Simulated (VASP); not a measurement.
# K2Se (Fm-3m): band edges, masses and strain, part 2 of 2

Aim: the gap of K2Se, the masses at its band edges and their response to strain. The start is a cell from a database of measured crystal structures.

VASP 6.6.1, plane waves and PAW; the level of theory is named at each step.

So far, least gap on mesh and path (eV): step 3 (bands on a dense mesh, LDA) 1.90; step 5 (bands with spin-orbit coupling, LDA, spin-orbit coupling) 1.81; step 8 (bands on the mesh of the strain series, LDA) 1.90.

### 10. Bands of the strained cell, strain hydrostatic -0.5 %

The gap is read at the strained, relaxed geometry.

The input, INCAR:

```
SYSTEM = K2Se
PREC = Accurate
ENCUT = 400
EDIFF = 1E-06
NELM = 100
ISMEAR = 0
SIGMA = 0.02
LREAL = .FALSE.
ALGO = Normal
GGA = CA
NBANDS = 25
LORBIT = 11
LWAVE = .FALSE.
LCHARG = .FALSE.
KPAR = 4
ISIF = 2
```

The input, POSCAR:

```
K2Se
1.0
    0.0000000000      3.8188100000      3.8188100000
    3.8188100000      0.0000000000      3.8188100000
    3.8188100000      3.8188100000      0.0000000000
K Se
2 1
Direct
    0.2500000000      0.2500000000      0.2500000000
    0.7500000000      0.7500000000      0.7500000000
    0.0000000000      0.0000000000      0.0000000000
```

The input, KPOINTS:

```
Automatic mesh
0
Gamma
6 6 6
0 0 0
```

The input, KPOINTS_OPT:

```
Line mode
16
Line-mode
Reciprocal
  0.00000000   0.00000000   0.00000000 GAMMA
  0.50000000   0.00000000   0.50000000 X

  0.50000000   0.00000000   0.50000000 X
  0.50000000   0.25000000   0.75000000 W

  0.50000000   0.25000000   0.75000000 W
  0.37500000   0.37500000   0.75000000 K

  0.37500000   0.37500000   0.75000000 K
  0.00000000   0.00000000   0.00000000 GAMMA

  0.00000000   0.00000000   0.00000000 GAMMA
  0.50000000   0.50000000   0.50000000 L

  0.50000000   0.50000000   0.50000000 L
  0.62500000   0.25000000   0.62500000 U

  0.62500000   0.25000000   0.62500000 U
  0.50000000   0.25000000   0.75000000 W

  0.50000000   0.25000000   0.75000000 W
  0.50000000   0.50000000   0.50000000 L

  0.50000000   0.50000000   0.50000000 L
  0.37500000   0.37500000   0.75000000 K

  0.62500000   0.25000000   0.62500000 U
  0.50000000   0.00000000   0.50000000 X
```

Potentials, in the order of the species: K_sv and Se (LDA family, release 64).

Command:

```console
$ mpirun -np 4 vasp_std
```

Wall time 57 s (4 MPI ranks of AMD EPYC 7R43, shared host); peak memory 0.7 GiB; 3.8 min of CPU time.

This step gave:

* bands: 25
* Fermi energy: -0.6815 eV
* pressure: -1.216 GPa
* least gap on mesh and path: 1.934 eV
* least direct gap on mesh and path: 2.088 eV

Electronic bands along the path, in eV, zero at the valence-band top; v1 is the highest filled band, c1 the lowest empty one:

```tsv
point	v3	v2	v1	c1	c2	c3	c4
Γ	-0.15	-0.15	-0.15	1.93	5.15	5.15	7.21
0.53 of the way	-0.66	-0.07	-0.07	3.41	4.61	5.63	5.75
X	-0.82	0.00	0.00	3.19	4.76	6.21	6.41
0.47 of the way	-0.73	-0.12	-0.01	3.29	4.91	6.00	6.42
W	-0.43	-0.43	-0.02	3.43	5.37	5.37	6.18
0.47 of the way	-0.56	-0.30	-0.02	3.43	5.11	5.68	6.21
K	-0.61	-0.25	-0.01	3.44	4.98	5.99	6.24
0.47 of the way	-0.57	-0.16	-0.07	3.56	4.93	5.21	6.24
Γ	-0.15	-0.15	-0.15	1.93	5.15	5.15	7.21
0.47 of the way	-0.51	-0.10	-0.10	2.94	5.20	5.20	6.16
L	-0.71	-0.04	-0.04	4.34	4.54	5.38	5.38
0.47 of the way	-0.62	-0.19	-0.03	3.99	4.73	5.59	5.63
U	-0.61	-0.25	-0.01	3.44	4.98	5.99	6.24
0.53 of the way	-0.56	-0.30	-0.02	3.43	5.11	5.68	6.21
W	-0.43	-0.43	-0.02	3.43	5.37	5.37	6.18
0.47 of the way	-0.57	-0.27	-0.02	3.79	4.95	5.57	5.75
L	-0.71	-0.04	-0.04	4.34	4.54	5.38	5.38
0.47 of the way	-0.62	-0.19	-0.03	3.99	4.73	5.59	5.63
K	-0.61	-0.25	-0.01	3.44	4.98	5.99	6.24
jump to U	-0.61	-0.25	-0.01	3.44	4.98	5.99	6.24
0.53 of the way	-0.77	-0.06	0.00	3.24	4.83	6.24	6.26
X	-0.82	0.00	0.00	3.19	4.76	6.21	6.41
```

Of the projections kept (K, Se), the largest for each band there; the rest of the weight can lie on other orbitals:

```tsv
point	v3	v2	v1	c1	c2	c3	c4
Γ	Se 0.93	Se 0.93	Se 0.93	K 0.51	K 0.94	K 0.94	K 0.71
X	Se 0.90	Se 0.92	Se 0.92	K 0.91	K 0.91	K 1.00	Se 0.65
W	Se 0.90	Se 0.90	Se 0.91	K 0.80	K 0.70	K 0.70	K 0.87
K	Se 0.90	Se 0.90	Se 0.92	K 0.79	K 0.76	K 0.51	K 0.90
Γ	Se 0.93	Se 0.93	Se 0.93	K 0.51	K 0.94	K 0.94	K 0.71
L	Se 0.88	Se 0.93	Se 0.93	K 0.68	Se 0.61	K 0.91	K 0.91
```

Between step 8 and this run (strain hydrostatic -0.5 %) the value for the least gap on mesh and path moves from 1.90 eV to 1.93 eV.

### 11. Strained cell, atoms relaxed, strain hydrostatic 0.5 %

INCAR, as its differences from that of step 10:

```diff
@@ -10,3 +10,3 @@
 GGA = CA
-NBANDS = 25
+NBANDS = 18
 LORBIT = 11
@@ -15,2 +15,5 @@
 KPAR = 4
+IBRION = 2
+NSW = 30
 ISIF = 2
+EDIFFG = -0.003
```

The input, POSCAR:

```
K2Se
1.0
    0.0000000000      3.8571900000      3.8571900000
    3.8571900000      0.0000000000      3.8571900000
    3.8571900000      3.8571900000      0.0000000000
K Se
2 1
Direct
    0.2500000000      0.2500000000      0.2500000000
    0.7500000000      0.7500000000      0.7500000000
    0.0000000000      0.0000000000      0.0000000000
```

KPOINTS is that of step 10.

Command:

```console
$ mpirun -np 4 vasp_std
```

It took 8.2 s on 4 MPI ranks; peak memory 0.58 GiB.

The forces vanish from the start, and no atom moves.

### 12. Bands of the strained cell, strain hydrostatic 0.5 %

INCAR, as its differences from that of step 11:

```diff
@@ -10,3 +10,3 @@
 GGA = CA
-NBANDS = 18
+NBANDS = 25
 LORBIT = 11
@@ -15,5 +15,2 @@
 KPAR = 4
-IBRION = 2
-NSW = 30
 ISIF = 2
-EDIFFG = -0.003
```

POSCAR is that of step 11.

KPOINTS is that of step 11.

KPOINTS_OPT is that of step 10.

Command:

```console
$ mpirun -np 4 vasp_std
```

Run time: 59 s. Hardware: 4 MPI ranks; peak memory 0.7 GiB.

The run ends at a pressure of -1.64 GPa.

### 13. Strained cell, atoms relaxed, strain along x -0.5 %

INCAR, as its differences from that of step 12:

```diff
@@ -10,3 +10,3 @@
 GGA = CA
-NBANDS = 25
+NBANDS = 18
 LORBIT = 11
@@ -15,2 +15,5 @@
 KPAR = 4
+IBRION = 2
+NSW = 30
 ISIF = 2
+EDIFFG = -0.003
```

The input, POSCAR:

```
K2Se
1.0
    0.0000000000      3.8380000000      3.8380000000
    3.8188100000      0.0000000000      3.8380000000
    3.8188100000      3.8380000000      0.0000000000
K Se
2 1
Direct
    0.2500000000      0.2500000000      0.2500000000
    0.7500000000      0.7500000000      0.7500000000
    0.0000000000      0.0000000000      0.0000000000
```

KPOINTS is that of step 12.

Command:

```console
$ mpirun -np 4 vasp_std
```

Run time: 16 s. Hardware: 4 MPI ranks; peak memory 0.66 GiB.

The run keeps the 16 symmetry operations of its start, so it cannot find a distortion of lower symmetry.

The forces vanish from the start, and no atom moves.

### 14. Bands of the strained cell, strain along x -0.5 %

INCAR, as its differences from that of step 13:

```diff
@@ -10,3 +10,3 @@
 GGA = CA
-NBANDS = 18
+NBANDS = 25
 LORBIT = 11
@@ -15,5 +15,2 @@
 KPAR = 4
-IBRION = 2
-NSW = 30
 ISIF = 2
-EDIFFG = -0.003
```

POSCAR is that of step 13.

KPOINTS is that of step 13.

The input, KPOINTS_OPT:

```
Line mode
16
Line-mode
Reciprocal
  0.00000000   0.00000000   0.00000000 GAMMA
  0.50000000   0.00000000   0.50000000 X

  0.50000000   0.00000000   0.50000000 X
  0.75251888   0.25251888   0.50000000 Y

  0.75251888   0.25251888   0.50000000 Y
  0.75251888   0.37625944   0.37625944 S

  0.75251888   0.37625944   0.37625944 S
  0.00000000   0.00000000   0.00000000 GAMMA

  0.00000000   0.00000000   0.00000000 GAMMA
  0.00000000  -0.50000000  -0.50000000 Z

  0.00000000  -0.50000000  -0.50000000 Z
  0.24748112  -0.37625944  -0.37625944 S1

  0.24748112  -0.37625944  -0.37625944 S1
  0.50000000   0.00000000   0.00000000 N

  0.50000000   0.00000000   0.00000000 N
  0.50000000  -0.25000000   0.25000000 P

  0.50000000  -0.25000000   0.25000000 P
  0.24748112  -0.50000000  -0.25251888 Y1

  0.24748112  -0.50000000  -0.25251888 Y1
  0.00000000  -0.50000000  -0.50000000 Z

  0.50000000   0.00000000   0.50000000 X
  0.50000000  -0.25000000   0.25000000 P
```

Command:

```console
$ mpirun -np 4 vasp_std
```

Run time: 75 s. Hardware: 4 MPI ranks; peak memory 0.83 GiB.

Electronic bands along the path, in eV, zero at the valence-band top; v1 is the highest filled band, c1 the lowest empty one:

```tsv
point	v3	v2	v1	c1	c2	c3	c4
Γ	-0.15	-0.15	-0.15	1.91	5.14	5.15	7.15
0.47 of the way	-0.59	-0.08	-0.08	3.18	4.63	5.52	5.99
X	-0.82	0.00	0.00	3.18	4.75	6.20	6.34
0.47 of the way	-0.72	-0.12	-0.01	3.28	4.90	5.94	6.40
Y	-0.43	-0.43	-0.03	3.42	5.31	5.37	6.14
0.47 of the way	-0.55	-0.30	-0.02	3.43	5.07	5.67	6.18
S	-0.61	-0.25	-0.01	3.43	4.93	5.98	6.22
0.47 of the way	-0.57	-0.16	-0.07	3.53	4.90	5.19	6.21
Γ	-0.15	-0.15	-0.15	1.91	5.14	5.15	7.15
0.47 of the way	-0.59	-0.08	-0.08	3.19	4.66	5.52	5.98
Z	-0.81	-0.01	-0.01	3.19	4.73	6.21	6.38
0.47 of the way	-0.76	-0.07	-0.01	3.24	4.79	6.23	6.24
S1	-0.61	-0.25	-0.01	3.43	4.93	5.98	6.22
0.47 of the way	-0.60	-0.22	-0.03	3.88	4.78	5.62	5.63
N	-0.71	-0.04	-0.04	4.29	4.52	5.35	5.38
0.47 of the way	-0.59	-0.23	-0.02	3.88	4.80	5.56	5.65
P	-0.43	-0.43	-0.02	3.43	5.34	5.34	6.17
0.47 of the way	-0.61	-0.25	-0.01	3.44	4.96	5.93	6.22
Y1	-0.43	-0.43	-0.03	3.42	5.31	5.37	6.14
0.47 of the way	-0.69	-0.15	-0.02	3.31	4.91	5.91	6.45
Z	-0.81	-0.01	-0.01	3.19	4.73	6.21	6.38
jump to X	-0.82	0.00	0.00	3.18	4.75	6.20	6.34
0.53 of the way	-0.69	-0.15	-0.01	3.31	4.93	5.89	6.42
P	-0.43	-0.43	-0.02	3.43	5.34	5.34	6.17
```

Of the projections kept (K, Se), the largest for each band there; the rest of the weight can lie on other orbitals:

```tsv
point	v3	v2	v1	c1	c2	c3	c4
Γ	Se 0.93	Se 0.93	Se 0.93	K 0.51	K 0.94	K 0.94	K 0.71
X	Se 0.90	Se 0.92	Se 0.92	K 0.91	K 0.91	K 0.99	Se 0.65
Y	Se 0.91	Se 0.90	Se 0.91	K 0.80	K 0.70	K 0.70	K 0.87
S	Se 0.90	Se 0.90	Se 0.92	K 0.79	K 0.76	K 0.50	K 0.90
Γ	Se 0.93	Se 0.93	Se 0.93	K 0.51	K 0.94	K 0.94	K 0.71
Z	Se 0.90	Se 0.92	Se 0.92	K 0.91	K 0.91	K 1.00	Se 0.65
```

For the least gap on mesh and path, step 8 gave 1.90 eV; this run, with strain along x -0.5 %, gives 1.91 eV.

### 15. Strained cell, atoms relaxed, strain along x 0.5 %

INCAR, as its differences from that of step 14:

```diff
@@ -10,3 +10,3 @@
 GGA = CA
-NBANDS = 25
+NBANDS = 18
 LORBIT = 11
@@ -15,2 +15,5 @@
 KPAR = 4
+IBRION = 2
+NSW = 30
 ISIF = 2
+EDIFFG = -0.003
```

The input, POSCAR:

```
K2Se
1.0
    0.0000000000      3.8380000000      3.8380000000
    3.8571900000      0.0000000000      3.8380000000
    3.8571900000      3.8380000000      0.0000000000
K Se
2 1
Direct
    0.2500000000      0.2500000000      0.2500000000
    0.7500000000      0.7500000000      0.7500000000
    0.0000000000      0.0000000000      0.0000000000
```

KPOINTS is that of step 14.

Command:

```console
$ mpirun -np 4 vasp_std
```

It took 13 s on 4 MPI ranks; peak memory 0.64 GiB; 48 s of CPU time.

The forces vanish from the start, and no atom moves.

### 16. Bands of the strained cell, strain along x 0.5 %

INCAR, as its differences from that of step 15:

```diff
@@ -10,3 +10,3 @@
 GGA = CA
-NBANDS = 18
+NBANDS = 25
 LORBIT = 11
@@ -15,5 +15,2 @@
 KPAR = 4
-IBRION = 2
-NSW = 30
 ISIF = 2
-EDIFFG = -0.003
```

POSCAR is that of step 15.

KPOINTS is that of step 15.

The input, KPOINTS_OPT:

```
Line mode
16
Line-mode
Reciprocal
  0.00000000   0.00000000   0.00000000 GAMMA
 -0.50000000  -0.50000000   0.00000000 X

 -0.50000000  -0.50000000   0.00000000 X
 -0.74751863  -0.50000000  -0.24751863 Y

 -0.74751863  -0.50000000  -0.24751863 Y
 -0.74751863  -0.37375931  -0.37375931 S

 -0.74751863  -0.37375931  -0.37375931 S
  0.00000000   0.00000000   0.00000000 GAMMA

  0.00000000   0.00000000   0.00000000 GAMMA
  0.00000000   0.50000000   0.50000000 Z

  0.00000000   0.50000000   0.50000000 Z
 -0.25248137   0.37375931   0.37375931 S1

 -0.25248137   0.37375931   0.37375931 S1
 -0.50000000   0.00000000   0.00000000 N

 -0.50000000   0.00000000   0.00000000 N
 -0.50000000  -0.25000000   0.25000000 P

 -0.50000000  -0.25000000   0.25000000 P
 -0.25248137   0.24751863   0.50000000 Y1

 -0.25248137   0.24751863   0.50000000 Y1
  0.00000000   0.50000000   0.50000000 Z

 -0.50000000  -0.50000000   0.00000000 X
 -0.50000000  -0.25000000   0.25000000 P
```

Command:

```console
$ mpirun -np 4 vasp_std
```

Elapsed: 69 s, on 4 MPI ranks; peak memory 0.8 GiB; 4.5 min of CPU time.

The run ends at a pressure of -1.50 GPa.

### 17. Deformation of the gap

This step: gap under strain, LDA; plane waves and PAW (VASP 6.6.1).

The slopes are differences of the gaps above.

No new run; the numbers come from the runs before.

Linear strain along the axis, or along all three, without spin-orbit coupling; gaps are the least on mesh and path; a direction without two finished runs is left out; the two slopes differ by curvature, or where strain splits an edge or moves it to another point. Gap under strain:

```tsv
strain	gap at -0.5 % (eV)	gap unstrained (eV)	gap at +0.5 % (eV)	slope under compression (eV per unit strain)	slope under tension (eV per unit strain)
hydrostatic	1.934	1.904	1.875	-5.98	-5.9
along x	1.91	1.904	1.89	-1.18	-2.94
```

### 18. Orbitals for bands with HSE06

This step: PBE; plane waves and PAW (K_sv, Se) (VASP 6.6.1).

The hybrid starts from PBE orbitals, which saves many expensive cycles.

The input, INCAR:

```
SYSTEM = K2Se
PREC = Accurate
ENCUT = 400
EDIFF = 1E-05
NELM = 100
ISMEAR = 0
SIGMA = 0.02
LREAL = .FALSE.
ALGO = Normal
GGA = PE
NBANDS = 18
LORBIT = 11
LWAVE = .TRUE.
LCHARG = .FALSE.
KPAR = 4
```

The input, POSCAR:

```
K2Se
1.0
    0.0000000000      3.8380000000      3.8380000000
    3.8380000000      0.0000000000      3.8380000000
    3.8380000000      3.8380000000      0.0000000000
K Se
2 1
Direct
    0.2500000000      0.2500000000      0.2500000000
    0.7500000000      0.7500000000      0.7500000000
    0.0000000000      0.0000000000      0.0000000000
```

The input, KPOINTS:

```
Automatic mesh
0
Gamma
4 4 4
0 0 0
```

Command:

```console
$ mpirun -np 4 vasp_std
```

Elapsed: 6.2 s, on 4 MPI ranks; peak memory 0.66 GiB; 22 s of CPU time.

The PAW data sets were made with LDA, a small mismatch for this functional.

A gap read on the k-mesh alone can miss the band edges.

Numbers from this step:

* SCF cycles: 14
* bands: 18
* irreducible k-points: 8
* symmetry operations: 48
* free energy (TOTEN): -8.875 eV
* Fermi energy: -0.4572 eV
* pressure: 0.4921 GPa
* valence top at k: 0.5, 0.5, 0
* gap on the k-mesh: 2.150 eV
* least direct gap on the k-mesh: 2.283 eV

At this level the gap is 2.15 eV on the k-mesh of the self-consistent run, which can miss the band edges.

### 19. Bands with HSE06

This step: HSE06; plane waves and PAW (K_sv, Se) (VASP 6.6.1).

A quarter of screened exact exchange corrects much of the semilocal gap error; its cost forces a coarser mesh.

The input, INCAR:

```
SYSTEM = K2Se
PREC = Accurate
ENCUT = 400
EDIFF = 1E-06
NELM = 100
ISMEAR = 0
SIGMA = 0.02
LREAL = .FALSE.
ALGO = Normal
LHFCALC = .TRUE.
AEXX = 0.25
GGA = PE
HFSCREEN = 0.2
LASPH = .TRUE.
NBANDS = 18
PRECFOCK = Fast
LORBIT = 11
LWAVE = .FALSE.
LCHARG = .FALSE.
KPAR = 4
ISIF = 2
```

POSCAR is that of step 18.

KPOINTS is that of step 18.

The input, KPOINTS_OPT:

```
Line mode
8
Line-mode
Reciprocal
  0.00000000   0.00000000   0.00000000 GAMMA
  0.50000000   0.00000000   0.50000000 X

  0.50000000   0.00000000   0.50000000 X
  0.50000000   0.25000000   0.75000000 W

  0.50000000   0.25000000   0.75000000 W
  0.37500000   0.37500000   0.75000000 K

  0.37500000   0.37500000   0.75000000 K
  0.00000000   0.00000000   0.00000000 GAMMA

  0.00000000   0.00000000   0.00000000 GAMMA
  0.50000000   0.50000000   0.50000000 L

  0.50000000   0.50000000   0.50000000 L
  0.62500000   0.25000000   0.62500000 U

  0.62500000   0.25000000   0.62500000 U
  0.50000000   0.25000000   0.75000000 W

  0.50000000   0.25000000   0.75000000 W
  0.50000000   0.50000000   0.50000000 L

  0.50000000   0.50000000   0.50000000 L
  0.37500000   0.37500000   0.75000000 K

  0.62500000   0.25000000   0.62500000 U
  0.50000000   0.00000000   0.50000000 X
```

The run starts from files that an earlier step left in the folder.

Command:

```console
$ mpirun -np 4 vasp_std
```

The job ended after 15 min (4 MPI ranks; peak memory 1.2 GiB; 62 min of CPU time).

The k-mesh is coarse for exact exchange; levels may shift by about 0.1 eV on a finer one.

This step gave:

```
SCF cycles                        : 12
free energy (TOTEN)               : -10.30 eV
Fermi energy                      : -1.057 eV
pressure                          : 0.1920 GPa
least gap on mesh and path        : 3.029 eV
least direct gap on mesh and path : 3.145 eV
valence top at k                  : 0.5893, 0.1786, 0.5893
```

The electronic bands at the labelled points (eV, zero at the valence-band top; v1 is the highest filled band, c1 the lowest empty one):

```tsv
point	v3	v2	v1	c1	c2	c3	c4
Γ	-0.12	-0.12	-0.12	3.03	6.50	6.50	8.55
0.43 of the way	-0.48	-0.07	-0.07	4.12	5.95	6.86	7.45
X	-0.78	0.00	0.00	4.25	6.04	7.70	7.73
0.43 of the way	-0.70	-0.09	-0.01	4.34	6.17	7.37	7.86
W	-0.40	-0.40	-0.02	4.52	6.66	6.66	7.36
0.43 of the way	-0.52	-0.29	-0.02	4.52	6.41	6.95	7.42
K	-0.58	-0.23	0.00	4.52	6.24	7.26	7.50
0.57 of the way	-0.46	-0.11	-0.06	4.22	6.37	6.41	7.79
Γ	-0.12	-0.12	-0.12	3.03	6.50	6.50	8.55
0.43 of the way	-0.41	-0.08	-0.08	3.88	6.49	6.49	7.55
L	-0.68	-0.02	-0.02	5.51	5.65	6.61	6.61
0.43 of the way	-0.61	-0.15	-0.01	5.15	5.86	6.80	6.87
U	-0.58	-0.23	0.00	4.52	6.24	7.26	7.50
0.43 of the way	-0.54	-0.27	-0.01	4.52	6.34	7.05	7.45
W	-0.40	-0.40	-0.02	4.52	6.66	6.66	7.36
0.43 of the way	-0.52	-0.27	-0.01	4.83	6.23	6.83	7.04
L	-0.68	-0.02	-0.02	5.51	5.65	6.61	6.61
0.43 of the way	-0.61	-0.15	-0.01	5.15	5.86	6.80	6.87
K	-0.58	-0.23	0.00	4.52	6.24	7.26	7.50
jump to U	-0.58	-0.23	0.00	4.52	6.24	7.26	7.50
0.43 of the way	-0.71	-0.09	0.00	4.34	6.14	7.49	7.75
X	-0.78	0.00	0.00	4.25	6.04	7.69	7.73
```

Of the projections kept (K, Se), the largest for each band there; the rest of the weight can lie on other orbitals:

```tsv
point	v3	v2	v1	c1	c2	c3	c4
Γ	Se 0.95	Se 0.94	Se 0.94	Se 0.52	K 0.92	K 0.92	K 0.71
X	Se 0.93	Se 0.93	Se 0.93	K 0.89	K 0.89	Se 0.65	K 1.00
W	Se 0.92	Se 0.92	Se 0.93	K 0.77	K 0.69	K 0.69	K 0.82
K	Se 0.92	Se 0.92	Se 0.93	K 0.77	K 0.74	K 0.50	K 0.87
Γ	Se 0.95	Se 0.94	Se 0.94	Se 0.52	K 0.92	K 0.92	K 0.71
L	Se 0.91	Se 0.94	Se 0.94	K 0.64	Se 0.62	K 0.89	K 0.89
```

At this level the gap is 3.03 eV.

### 20. Outcome

```json
{"gap, LDA": "1.90 eV", "gap with spin-orbit coupling": "1.81 eV", "gap, HSE06 without spin-orbit coupling": "3.03 eV", "electron masses, over the table's valid entries, with spin-orbit coupling": "0.30 to 0.30 electron masses", "hole masses, over the table's valid entries, with spin-orbit coupling": "2.0 to 8.2 electron masses", "mean electronic dielectric constant": "3.42"}
```

In this Fm-3m structure the LDA gap is 1.90 eV and indirect; the smallest direct gap is 2.05 eV. Spin-orbit coupling changes the gap by -94 meV on the same mesh. HSE06, on a coarser mesh, gives 3.03 eV, 1.12 eV more. The masses of the two step lengths differ by up to 1 %, so the edges with valid masses are near parabolic there; other directions were not tested. The strain series leaves spin-orbit coupling out, which changes how the degenerate or nearly degenerate top splits under uniaxial strain, so those slopes would differ with it. Stretching all axes by 0.5 % moves the gap by -30 meV. Where a small direct gap sets a mass, a semilocal functional that makes the gap too small makes the mass too light; phonons, excitons and temperature are left out.

[Lines on the potential files, build, host, timing and source positions are cut from VASP's logs without a mark.]

[Logs are printed without paths, hosts, clocks, repeated set-up lines and the standing remarks that a program may print on its own settings, such as how far it seeks lower states.]

[Hosts, paths, dates, database ids (printed as entryN), source tags and the programs' standing remarks are cut or masked in the printed files.]

[In band tables of VASP the shares of atoms and orbitals are scaled to a sum of 1 inside the atoms' spheres.]

[Gaps and slopes under strain along one axis are those of the sampled path and mesh points; where strain splits equal valleys, another of them can be the edge.]
